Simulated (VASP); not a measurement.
# LaReN3 (Pm-3m) in VASP: a series of runs, part 2 of 2

VASP 6.6.1.

### Step 4. Single point, PBEsol

File INCAR:

```
  PREC = Accurate
  ENCUT = 520
  EDIFF = 1E-6
  ISMEAR = 0
  SIGMA = 0.05
  LREAL = Auto
  LASPH = T
  NELM = 100
  ALGO = Normal
  ISIF = 2
  LWAVE = F
  LCHARG = F
  GGA = PS
  NBANDS = 82
```

File KPOINTS:

```
Automatic mesh
0
Gamma
  4 4 4
  0.5 0.5 0.5
```

File POSCAR:

```
LaReN3
1.0
   -3.9221155980      3.9221155980      3.9221155980
    3.9221155980     -3.9221155980      3.9221155980
    3.9221155980      3.9221155980     -3.9221155980
La N Re
4 12 4
Direct
    0.0000000000      0.5000000000      0.5000000000
    0.5000000000      0.0000000000      0.5000000000
    0.5000000000      0.5000000000      0.0000000000
    0.0000000000      0.0000000000      0.0000000000
    0.5000000000      0.7500000000      0.7500000000
    0.0000000000      0.2500000000      0.7500000000
    0.0000000000      0.7500000000      0.2500000000
    0.5000000000      0.2500000000      0.2500000000
    0.2500000000      0.5000000000      0.2500000000
    0.7500000000      0.0000000000      0.2500000000
    0.7500000000      0.5000000000      0.7500000000
    0.2500000000      0.0000000000      0.7500000000
    0.7500000000      0.7500000000      0.5000000000
    0.2500000000      0.2500000000      0.5000000000
    0.2500000000      0.7500000000      0.0000000000
    0.7500000000      0.2500000000      0.0000000000
    0.5000000000      0.5000000000      0.5000000000
    0.0000000000      0.0000000000      0.5000000000
    0.0000000000      0.5000000000      0.0000000000
    0.5000000000      0.0000000000      0.0000000000
```

Potentials or basis: VASP PAW PBE potentials, release 64 (La, N, Re).

The run is started by

```console
cat potpaw_PBE.64/La/POTCAR potpaw_PBE.64/N/POTCAR potpaw_PBE.64/Re/POTCAR > POTCAR
mpirun -np 1 vasp_std > vasp.out
```

OUTCAR:

```text
PREC = Accurate
   ENCUT = 520
   EDIFF = 1E-6
   ISMEAR = 0
   LREAL = Auto
   LASPH = T
   NELM = 100
   ISIF = 2
   GGA = PS

 ion  position               nearest neighbor table
   1  0.000  0.500  0.500-  17 3.40  18 3.40  19 3.40  20 3.40  19 3.40  18 3.40  17 3.40  20 3.40

   2  0.500  0.000  0.500-  17 3.40  18 3.40  19 3.40  20 3.40  20 3.40  17 3.40  18 3.40  19 3.40

   3  0.500  0.500  0.000-  17 3.40  18 3.40  19 3.40  20 3.40  17 3.40  20 3.40  19 3.40  18 3.40
[... 9 lines left out ...]
  11  0.750  0.500  0.750-  17 1.96  19 1.96
  12  0.250  0.000  0.750-  18 1.96  20 1.96
  13  0.750  0.750  0.500-  17 1.96  18 1.96
  14  0.250  0.250  0.500-  17 1.96  18 1.96
  15  0.250  0.750  0.000-  19 1.96  20 1.96
  16  0.750  0.250  0.000-  19 1.96  20 1.96
  17  0.500  0.500  0.500-   5 1.96   8 1.96   9 1.96  11 1.96  13 1.96  14 1.96   3 3.40   4 3.40
                             1 3.40   2 3.40   3 3.40   2 3.40   1 3.40   4 3.40
  18  0.000  0.000  0.500-   6 1.96   7 1.96  10 1.96  12 1.96  13 1.96  14 1.96   3 3.40   4 3.40
                             1 3.40   2 3.40   4 3.40   1 3.40   2 3.40   3 3.40
  19  0.000  0.500  0.000-   6 1.96   7 1.96   9 1.96  11 1.96  15 1.96  16 1.96   3 3.40   4 3.40
[... 204 lines left out ...]
      1     -22.8428      2.00000
      2     -22.7654      2.00000
      3     -22.7654      2.00000
      4     -22.7654      2.00000
      5      -7.8236      2.00000
      6      -7.8236      2.00000
[... 475 lines left out ...]
     77      11.6929      0.00000
     78      11.7849      0.00000
 [bands above 78 left out]

------------------------ aborting loop because EDIFF is reached ----------------------------------------

  FORCE on cell =-STRESS in cart. coord.  units (eV):
  Direction    XX          YY          ZZ          XY          YZ          ZX
  --------------------------------------------------------------------------------------
  -------------------------------------------------------------------------------------
  Total        3.8234641      3.8234641      3.8234641     -0.0000000      0.0000000      0.0000000
  in kB       25.3832038     25.3832038     25.3832038     -0.0000000      0.0000000      0.0000000
  external PRESSURE =      25.3832038 kB  Pullay stress =       0.0000000 kB

 VOLUME and BASIS-vectors are now :
 -----------------------------------------------------------------------------
  energy-cutoff  :      520.00
  volume of cell :      241.34
      direct lattice vectors                 reciprocal lattice vectors
    -3.922115598  3.922115598  3.922115598     0.000000000  0.127482219  0.127482219
     3.922115598 -3.922115598  3.922115598     0.127482219  0.000000000  0.127482219
     3.922115598  3.922115598 -3.922115598     0.127482219  0.127482219  0.000000000

 POSITION                                       TOTAL-FORCE (eV/Angst)
 -----------------------------------------------------------------------------------
      3.92212      0.00000      0.00000         0.000000      0.000000      0.000000
      0.00000      3.92212      0.00000        -0.000000     -0.000000     -0.000000
      0.00000      0.00000      3.92212         0.000000      0.000000      0.000000
      0.00000      0.00000      0.00000         0.000000      0.000000     -0.000000
      3.92212      1.96106      1.96106        -0.000000      0.000000     -0.000000
      3.92212      1.96106     -1.96106        -0.000000      0.000000     -0.000000
[... 12 lines left out ...]
      1.96106     -1.96106      1.96106         0.000000      0.000000      0.000000
     -1.96106      1.96106      1.96106         0.000000      0.000000      0.000000
 -----------------------------------------------------------------------------------
    total drift:                                0.000000      0.000000     -0.000000

  FREE ENERGIE OF THE ION-ELECTRON SYSTEM (eV)
  ---------------------------------------------------
  free  energy   TOTEN  =      -195.1059360458 eV

  energy  without entropy=     -195.0901651177  energy(sigma->0) =     -195.09805058
```

OSZICAR:

```text
N       E                     dE             d eps       ncg     rms          rms(c)
DAV:   1     0.247719432481E+04    0.24772E+04   -0.40093E+04  1208   0.250E+03
DAV:   2     0.759558875851E+03   -0.17176E+04   -0.16321E+04  1712   0.117E+03
DAV:   3     0.143299258761E+03   -0.61626E+03   -0.55286E+03  1954   0.559E+02
[... 20 lines left out ...]
DAV:  24    -0.195105928112E+03   -0.11598E-04   -0.93219E-05  1912   0.574E-02    0.474E-03
DAV:  25    -0.195105931084E+03   -0.29715E-05   -0.36658E-05  1744   0.387E-02    0.466E-03
DAV:  26    -0.195105934519E+03   -0.34354E-05   -0.25298E-05  1584   0.248E-02    0.557E-03
DAV:  27    -0.195105935940E+03   -0.14212E-05   -0.11090E-05  1352   0.228E-02    0.206E-03
DAV:  28    -0.195105936046E+03   -0.10542E-06   -0.35485E-06  1056   0.145E-02
   1 F= -.19510594E+03 E0= -.19509805E+03  d E =-.157709E-01
```

It took 18 min on 1 thread of Intel Xeon Platinum 8488C (Sapphire Rapids), shared host; peak memory 0.46 GiB.

What came out:

```yaml
Free_energy: -195.1059 eV
Pressure: 2.5 GPa
Band_gap_on_the_k_mesh: zero (bands 66 and 67 overlap by 0.87 eV)
```

Levels at points of the mesh, in eV from the Fermi level:
| k point | band 65 | band 66 | band 67 | band 68 | band 69 | band 70 |
| --- | --- | --- | --- | --- | --- | --- |
| (0.12, 0.12, 0.12) | -0.88 | -0.84 | -0.84 | 1.02 | 1.02 | 1.02 |

Caveat: the PAW data sets were made with another functional, which shifts forces and pressure a little; spin-orbit coupling is left out, which moves the levels of the heavy elements.

### Step 5. Relaxation of cell and atoms, PBEsol

File INCAR:

```
ALGO = Normal
EDIFF = 1E-6
EDIFFG = -0.005
ENCUT = 600
GGA = PS
IBRION = 2
ISIF = 3
ISMEAR = 0
LASPH = T
LCHARG = F
LREAL = F
LWAVE = F
NELM = 60
NSW = 100
PREC = Accurate
SIGMA = 0.05
```

File KPOINTS:

```
k-points
0
Gamma
  8 8 8
```

File POSCAR:

```
LaReN3
1.0
    3.9240523935      0.0000000000      0.0000000000
    0.0000000000      3.9240523935      0.0000000000
    0.0000000000      0.0000000000      3.9240523935
La N Re
1 3 1
Direct
    0.0000000000      0.0000000000      0.0000000000
    0.0000000000      0.5000000000      0.5000000000
    0.5000000000      0.0000000000      0.5000000000
    0.5000000000      0.5000000000      0.0000000000
    0.5000000000      0.5000000000      0.5000000000
```

The run is started by

```console
cat potpaw_PBE.64/La/POTCAR potpaw_PBE.64/N/POTCAR potpaw_PBE.64/Re/POTCAR > POTCAR
mpirun -np 1 vasp_std > vasp.out
```

Wall time 2.2 min (1 thread of Intel Xeon Platinum 8488C (Sapphire Rapids), shared host); peak memory 0.23 GiB.

It converged, with:

```
Free energy                           : -48.7851 eV
Relaxed volume                        : 12.17 Å³/atom
Relaxed cell                          : a = 3.934 Å, b = 3.934 Å, c = 3.934 Å, α = 90.00°, β = 90.00°, γ = 90.00°
Space group after relaxing (to 0.1 Å) : Pm-3m (No. 221)
Energy gained by relaxing             : 0.6 meV/atom
Ionic steps                           : 3
Pressure after relaxing               : 0.0 GPa
Band gap on the k mesh                : zero (an odd number of electrons rules out a gap without spin polarisation)
```

The path:
```tsv
step	energy change (eV)	largest force (eV/Å)	pressure (GPa)	volume (Å³)
1	0.0000	0.0000	2.08	60.42
2	0.0091	0.0000	-4.05	61.80
3	-0.0029	0.0000	-0.01	60.87
```

Final structure:
```
CELL_PARAMETERS angstrom
3.93376 0.00000 0.00000
0.00000 3.93376 0.00000
0.00000 0.00000 3.93376
ATOMIC_POSITIONS crystal
La 0.00000 0.00000 0.00000
N 0.00000 0.50000 0.50000
N 0.50000 0.00000 0.50000
N 0.50000 0.50000 0.00000
Re 0.50000 0.50000 0.50000
```

Levels at points of the mesh, in eV from the Fermi level:
| k point | band 13 | band 14 | band 15 | band 16 | band 17 | band 18 | band 19 | band 20 |
| --- | --- | --- | --- | --- | --- | --- | --- | --- |
| (0.00, 0.00, 0.00) | -2.82 | -2.53 | -2.53 | -2.53 | -0.86 | -0.86 | -0.86 | 0.94 |
| (0.50, 0.00, 0.00) | -4.08 | -3.53 | -2.63 | -1.56 | -1.56 | 1.56 | 1.56 | 2.29 |
| (0.50, 0.50, 0.00) | -2.95 | -2.46 | -2.46 | -0.78 | 1.38 | 1.61 | 1.61 | 2.46 |
| (0.50, 0.50, 0.50) | -6.13 | -0.73 | -0.73 | -0.73 | 2.21 | 2.21 | 2.21 | 2.86 |

Caveat: the PAW data sets were made with another functional, which shifts forces and pressure a little; spin-orbit coupling is left out, which moves the levels of the heavy elements.

### Step 6. Overview

```tsv
task	cell	k mesh	cutoff (eV)	smearing	gap on the mesh (eV)	pressure (GPa)
single point	a = 3.924 Å, 5 atoms, atomic positions A	6 × 6 × 6	520	gaussian 0.1 eV	none	2.2
single point	a = 3.922 Å, 5 atoms, atomic positions A	8 × 8 × 8	520	gaussian 0.05 eV	none	2.6
single point	a = 6.793 Å, angles 109.5°, 20 atoms, atomic positions B	4 × 4 × 4, shifted	520	gaussian 0.05 eV	none	2.5
relaxation of cell and atoms	relaxed from a = 3.924 Å, 5 atoms, atomic positions A	8 × 8 × 8	600	gaussian 0.05 eV	none	0.0
```

Alike in all rows: level PBEsol; potentials or basis VASP PAW PBE potentials, release 64 (La, N, Re); no spin polarisation.

Caveats: the PAW data sets were made with another functional, which shifts forces and pressure a little; spin-orbit coupling is left out, which moves the levels of the heavy elements.

Total energies depend on the potentials used, so only differences within one code and one set of settings carry meaning.
